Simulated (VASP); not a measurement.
# Cs2PdCl4 (P4/mmm) in VASP: single point with r2SCAN

Aim: the single point of Cs2PdCl4 with r2SCAN.

Everything below comes from runs of VASP 6.6.1. Logs are shortened: lines on timing, memory, paths and dates and some standing lists are left out, and cuts for length are marked.

## Step 1: The cell of the first run

It takes space group P4/mmm (No. 123, tetragonal). Conventional cell: a = 7.654 Å, b = 7.654 Å, c = 4.769 Å, α = 90.00°, β = 90.00°, γ = 90.00°. Cs (site symmetry mmm) has 8 Cl at 3.63 Å and 4 Pd at 4.51 Å and 2 Cs at 4.77 Å within 4.8 Å. Pd (site symmetry 4/mmm) has 4 Cl at 2.33 Å within 3.1 Å. Cl (site symmetry m2m) has 1 Pd at 2.33 Å within 3.1 Å.

## Step 2: Single point, r2SCAN

POSCAR

```
Cs2PdCl4
1.0
    7.6541334100      0.0000000000      0.0000000000
    0.0000000000      7.6541334100      0.0000000000
    0.0000000000      0.0000000000      4.7694670100
Cs Pd Cl
2 1 4
Direct
    0.0000000000      0.5000000000      0.5000000000
    0.5000000000      0.0000000000      0.5000000000
    0.0000000000      0.0000000000      0.0000000000
    0.2150314385      0.2150314385      0.0000000000
    0.7849685615      0.2150314385      0.0000000000
    0.7849685615      0.7849685615      0.0000000000
    0.2150314385      0.7849685615      0.0000000000
```

INCAR.step1

```
PREC = Accurate ; ENCUT = 520
ISMEAR = -1 ; SIGMA = 0.02
LREAL = F ; LASPH = T
NELM = 100 ; NBANDS = 37
GGA = PE ; ALGO = Normal
EDIFF = 1E-4 ; LWAVE = T
LCHARG = F
```

INCAR.step2

```
PREC = Accurate ; ENCUT = 520
EDIFF = 1E-6 ; ISMEAR = -1
SIGMA = 0.02 ; LREAL = F
LASPH = T ; NELM = 100
ALGO = Normal ; ISIF = 2
LWAVE = F ; LCHARG = F
METAGGA = R2SCAN ; LMIXTAU = T
NBANDS = 37 ; ISTART = 1
```

KPOINTS

```
Automatic mesh
0
Gamma
  4 4 6
```

Potentials or basis: VASP PAW PBE potentials, release 64 (Cs_sv, Pd, Cl).

Launch:

```bash
$ cat potpaw_PBE.64/Cs_sv/POTCAR potpaw_PBE.64/Pd/POTCAR potpaw_PBE.64/Cl/POTCAR > POTCAR
$ cp INCAR.step1 INCAR
$ mpirun -np 1 vasp_std > vasp.out
$ cp INCAR.step2 INCAR
$ mpirun -np 1 vasp_std > vasp.out
```

OUTCAR:

```text
PREC = Accurate
   ENCUT = 520
   EDIFF = 1E-6
   ISMEAR = -1
   LREAL = F
   LASPH = T
   NELM = 100
   ISIF = 2
   METAGGA = R2SCAN
   ISTART = 1

 ion  position               nearest neighbor table
   1  0.000  0.500  0.500-
   2  0.500  0.000  0.500-
   3  0.000  0.000  0.000-   4 2.33   5 2.33   6 2.33   7 2.33
   4  0.215  0.215  0.000-   3 2.33
   5  0.785  0.215  0.000-   3 2.33
   6  0.785  0.785  0.000-   3 2.33
   7  0.215  0.785  0.000-   3 2.33

  LATTYP: Found a simple tetragonal cell.
 ALAT       =     7.6541334100
 C/A-ratio  =     0.6231230571

  Lattice vectors:

 A1 = (   7.6541334100,   0.0000000000,   0.0000000000)
 A2 = (   0.0000000000,   7.6541334100,   0.0000000000)
 A3 = (   0.0000000000,   0.0000000000,   4.7694670100)

Analysis of symmetry for initial positions (statically):
=====================================================================
 Subroutine PRICEL returns:
 Original cell was already a primitive cell.

 Routine SETGRP: Setting up the symmetry group for a
 simple tetragonal supercell.

 Subroutine GETGRP returns: Found 16 space group operations
 (whereof 16 operations were pure point group operations)
 out of a pool of 16 trial point group operations.

The static configuration has the point symmetry D_4h.

Analysis of symmetry for dynamics (positions and initial velocities):
=====================================================================
 Subroutine PRICEL returns:
 Original cell was already a primitive cell.

 Routine SETGRP: Setting up the symmetry group for a
 simple tetragonal supercell.

 Subroutine GETGRP returns: Found 16 space group operations
 (whereof 16 operations were pure point group operations)
 out of a pool of 16 trial point group operations.

The dynamic configuration has the point symmetry D_4h.

 Subroutine INISYM returns: Found 16 space group operations
 (whereof 16 operations are pure point group operations),
 and found     1 'primitive' translations

----------------------------------------------------------------------------------------

                                     Primitive cell

  volume of cell :     279.4228

  direct lattice vectors                    reciprocal lattice vectors
     7.654133410  0.000000000  0.000000000     0.130648363  0.000000000  0.000000000
     0.000000000  7.654133410  0.000000000     0.000000000  0.130648363  0.000000000
     0.000000000  0.000000000  4.769467010     0.000000000  0.000000000  0.209667034

  length of vectors
     7.654133410  7.654133410  4.769467010     0.130648363  0.130648363  0.209667034

  position of ions in fractional coordinates (direct lattice)
     0.000000000  0.500000000  0.500000000
     0.500000000  0.000000000  0.500000000
     0.000000000  0.000000000  0.000000000
     0.215031438  0.215031438  0.000000000
     0.784968562  0.215031438  0.000000000
     0.784968562  0.784968562  0.000000000
     0.215031438  0.784968562  0.000000000

  ion indices of the primitive-cell ions
   primitive index   ion index
                 1           1
                 2           2
                 3           3
                 4           4
                 5           5
                 6           6
                 7           7

----------------------------------------------------------------------------------------

 KPOINTS: Automatic mesh

Automatic generation of k-mesh.
 Grid dimensions read from file:
 generate k-points for:    4    4    6

 Generating k-lattice:

  Cartesian coordinates                     Fractional coordinates (reciprocal lattice)
     0.032662091  0.000000000  0.000000000     0.250000000  0.000000000  0.000000000
     0.000000000  0.032662091  0.000000000     0.000000000  0.250000000  0.000000000
     0.000000000  0.000000000  0.034944506     0.000000000  0.000000000  0.166666667

  Length of vectors
     0.032662091  0.032662091  0.034944506

  Shift w.r.t. Gamma in fractional coordinates (k-lattice)
     0.000000000  0.000000000  0.000000000

 Subroutine IBZKPT returns following result:
 ===========================================

 Found     24 irreducible k-points:

 Following reciprocal coordinates:
            Coordinates               Weight
  0.000000  0.000000  0.000000      1.000000
  0.250000  0.000000  0.000000      4.000000
  0.500000  0.000000  0.000000      2.000000
  0.250000  0.250000  0.000000      4.000000
  0.500000  0.250000  0.000000      4.000000
  0.500000  0.500000  0.000000      1.000000
[... 16 lines left out ...]
  0.500000  0.250000  0.500000      4.000000
  0.500000  0.500000  0.500000      1.000000
   k-points           NKPTS =     24   k-points in BZ     NKDIM =     24   number of bands    NBANDS=     37
   number of dos      NEDOS =    301   number of ions     NIONS =      7
   total plane-waves  NPLWV = 129600
   dimension x,y,z NGX =    60 NGY =   60 NGZ =   36
   dimension x,y,z NGXF=   120 NGYF=  120 NGZF=   72
   ions per type =               2   1   4
   NGX,Y,Z   is equivalent  to a cutoff of  13.03, 13.03, 12.55 a.u.
   NGXF,Y,Z  is equivalent  to a cutoff of  26.06, 26.06, 25.10 a.u.
 SYSTEM =  unknown system
   PREC   = accura    normal or accurate (medium, high low for compatibility)
   ISTART =      1    job   : 0-new  1-cont  2-samecut
   ICHARG =      0    charge: 1-file 2-atom 10-const
   ISPIN  =      1    spin polarized calculation?
   LNONCOLLINEAR =      F non collinear calculations
   LSORBIT =      F    spin-orbit coupling
   LASPH  =      T    aspherical Exc in radial PAW
   ENCUT  =  520.0 eV  38.22 Ry    6.18 a.u.  14.23 14.23  8.87*2*pi/ulx,y,z
   NELM   =    100;   NELMIN=  2; NELMDL=  0     # of ELM steps
   EDIFF  = 0.1E-05   stopping-criterion for ELM
   LREAL  =      F    real-space projection
   EDIFFG = 0.1E-04   stopping-criterion for IOM
   NSW    =      0    number of steps for IOM
   IBRION =     -1    ionic relax: 0-MD 1-quasi-New 2-CG
   NFREE  =      0    steps in history (QN), initial steepest desc. (CG)
   ISIF   =      2    stress and relaxation
   ISYM   =      2    0-nonsym 1-usesym 2-fastsym
   POTIM  = 0.5000    time-step for ionic-motion
   TEBEG  =    0.0;   TEEND  =   0.0 temperature during run
   PSTRESS=    0.0 pullay stress
   NELECT =      56.0000    total number of electrons
   NUPDOWN=      -1.0000    fix difference up-down
   EMIN   =  10.00;   EMAX   =-10.00  energy-range for DOS
   EFERMI =   0.00;   METHOD = LEGACY
   ISMEAR =    -1;   SIGMA  =   0.02  broadening in eV -4-tet -1-fermi 0-gaus
   EFERMI_NEDOS =   21; number of points for ismear=-14 and -15
   IALGO  =     38    algorithm
   IMIX   =      4    mixing-type and parameters
     AMIX     =   0.40;   BMIX     =  1.00
     AMIX_MAG =   1.60;   BMIX_MAG =  1.00
  volume/ion in A,a.u.               =      39.92       269.38
  Fermi-wavevector in a.u.,A,eV,Ry     =   0.958040  1.810433 12.487974  0.917840
  Thomas-Fermi vector in A             =   2.087112
   LORBIT       =      0    0 simple, 1 ext, 2 COOP (PROOUT), +10 PAW based schemes
   METAGGA = R2SCAN    functional components
   LHFCALC =     F    Hartree Fock is set to
   AEXX    =    0.0000 exact exchange contribution
   IVDW    =     0    specifies the selected vdW correction
   LEPSILON=     F    determine dielectric tensor
   LRPA    =     F    only Hartree local field effects (RPA)
 non-spin polarized calculation
  energy-cutoff  :      520.00
  volume of cell :      279.42
 maximum number of plane-waves:      7552
 NGX is ok and might be reduce to    60
   NGX = 29   NGY = 29   NGZ = 17

 number of electron      55.9999997 magnetization

 Free energy of the ion-electron system (eV)
  ---------------------------------------------------
  ext. energy  EPLUGINS =         0.00000000
  ---------------------------------------------------
  free energy    TOTEN  =      -108.61568863 eV

  energy without entropy =     -108.61568863  energy(sigma->0) =     -108.61568863

 E-fermi :  -0.4433     XC(G=0):  -7.3745

 val. band max:       -0.9427209143   @ k =   0.5000   0.5000   0.0000
 cond. band min:       1.0568930102   @ k =   0.5000   0.5000   0.0000
 fundamental gap:      1.9996139245
 Fermi energy:        -0.4433266805

 k-point     1 :       0.0000    0.0000    0.0000
  band No.  band energies     occupation
      1     -21.3873      2.00000
      2     -21.3763      2.00000
      3     -15.6048      2.00000
      4     -15.2302      2.00000
      5     -15.2302      2.00000
      6     -15.1493      2.00000
[... 29 lines left out ...]
     36       6.8806      0.00000
     37       7.0972      0.00000

 k-point     2 :       0.2500    0.0000    0.0000
  band No.  band energies     occupation
      1     -21.3856      2.00000
      2     -21.3778      2.00000
      3     -15.6066      2.00000
      4     -15.2289      2.00000
      5     -15.2220      2.00000
      6     -15.1579      2.00000
[... 29 lines left out ...]
     36       6.6768      0.00000
     37       7.0029      0.00000

 k-point     3 :       0.5000    0.0000    0.0000
  band No.  band energies     occupation
      1     -21.3818      2.00000
      2     -21.3816      2.00000
      3     -15.6083      2.00000
      4     -15.2276      2.00000
      5     -15.2106      2.00000
      6     -15.1696      2.00000
[... 29 lines left out ...]
     36       6.3423      0.00000
     37       6.4876      0.00000
[... 761 lines left out ...]
 k-point    23 :       0.5000    0.2500    0.5000
  band No.  band energies     occupation
      1     -21.3647      2.00000
      2     -21.3647      2.00000
      3     -15.5953      2.00000
      4     -15.2252      2.00000
      5     -15.2014      2.00000
      6     -15.1593      2.00000
[... 29 lines left out ...]
     36       7.0414      0.00000
     37       7.1663      0.00000

 k-point    24 :       0.5000    0.5000    0.5000
  band No.  band energies     occupation
      1     -21.3647      2.00000
      2     -21.3647      2.00000
      3     -15.5832      2.00000
      4     -15.2160      2.00000
      5     -15.2160      2.00000
      6     -15.1688      2.00000
[... 29 lines left out ...]
     36       6.8775      0.00000
     37       6.8775      0.00000

------------------------ aborting loop because EDIFF is reached ----------------------------------------

  FORCE on cell =-STRESS in cart. coord.  units (eV):
  Direction    XX          YY          ZZ          XY          YZ          ZX
  --------------------------------------------------------------------------------------
  -------------------------------------------------------------------------------------
  Total       -1.0889138     -1.0889138     -1.2062976      0.0000000     -0.0000000      0.0000000
  in kB       -6.2437024     -6.2437024     -6.9167671      0.0000000     -0.0000000      0.0000000
  external PRESSURE =      -6.4680573 kB  Pullay stress =       0.0000000 kB

 VOLUME and BASIS-vectors are now :
 -----------------------------------------------------------------------------
  energy-cutoff  :      520.00
  volume of cell :      279.42
      direct lattice vectors                 reciprocal lattice vectors
     7.654133410  0.000000000  0.000000000     0.130648363  0.000000000  0.000000000
     0.000000000  7.654133410  0.000000000     0.000000000  0.130648363  0.000000000
     0.000000000  0.000000000  4.769467010     0.000000000  0.000000000  0.209667034

 POSITION                                       TOTAL-FORCE (eV/Angst)
 -----------------------------------------------------------------------------------
      0.00000      3.82707      2.38473         0.000000      0.000000     -0.000000
      3.82707      0.00000      2.38473         0.000000      0.000000     -0.000000
      0.00000      0.00000      0.00000         0.000000      0.000000     -0.000000
      1.64588      1.64588      0.00000        -0.019826     -0.019826     -0.000000
      6.00825      1.64588      0.00000         0.019826     -0.019826     -0.000000
      6.00825      6.00825      0.00000         0.019826      0.019826     -0.000000
      1.64588      6.00825      0.00000        -0.019826      0.019826      0.000000
 -----------------------------------------------------------------------------------
    total drift:                               -0.000000     -0.000000      0.000000

  FREE ENERGIE OF THE ION-ELECTRON SYSTEM (eV)
  ---------------------------------------------------
  free  energy   TOTEN  =      -108.6156886334 eV

  energy  without entropy=     -108.6156886334  energy(sigma->0) =     -108.61568863
```

It took 20 min on 1 thread of Intel Xeon 8481C, shared host; peak memory 0.52 GiB.

Results:

```yaml
Free_energy: -108.6157 eV
Pressure: -0.6 GPa
Largest_force: 0.028 eV/Å
Band_gap_on_the_k_mesh: 2.00 eV
```

Forces in eV/Å, atoms in the order of the input:
```
Cs   0.000  0.000  0.000
Cs   0.000  0.000  0.000
Pd   0.000  0.000  0.000
Cl  -0.020 -0.020  0.000
Cl   0.020 -0.020  0.000
Cl   0.020  0.020  0.000
Cl  -0.020  0.020  0.000
```

Levels at points of the mesh, in eV from the valence-band top:
| k point | band 25 | band 26 | band 27 | band 28 | band 29 | band 30 | band 31 | band 32 |
| --- | --- | --- | --- | --- | --- | --- | --- | --- |
| (0.00, 0.00, 0.00) | -0.52 | -0.46 | -0.06 | -0.06 | 2.37 | 4.47 | 5.79 | 6.41 |
| (0.50, 0.00, 0.00) | -0.43 | -0.38 | -0.03 | -0.03 | 2.23 | 5.52 | 5.55 | 6.46 |
| (0.50, 0.50, 0.00) | -0.40 | -0.21 | 0.00 | 0.00 | 2.00 | 5.99 | 5.99 | 6.30 |
| (0.00, 0.00, 0.50) | -0.29 | -0.10 | -0.05 | -0.05 | 2.39 | 4.96 | 6.18 | 6.74 |
| (0.50, 0.00, 0.50) | -0.32 | -0.11 | -0.09 | -0.08 | 2.23 | 5.44 | 6.29 | 7.06 |
| (0.50, 0.50, 0.50) | -0.34 | -0.15 | -0.15 | -0.08 | 2.01 | 5.79 | 7.17 | 7.20 |

Caveat: the PAW data sets were made with another functional, which shifts forces and pressure a little; spin-orbit coupling is left out, which moves the levels of the heavy elements.
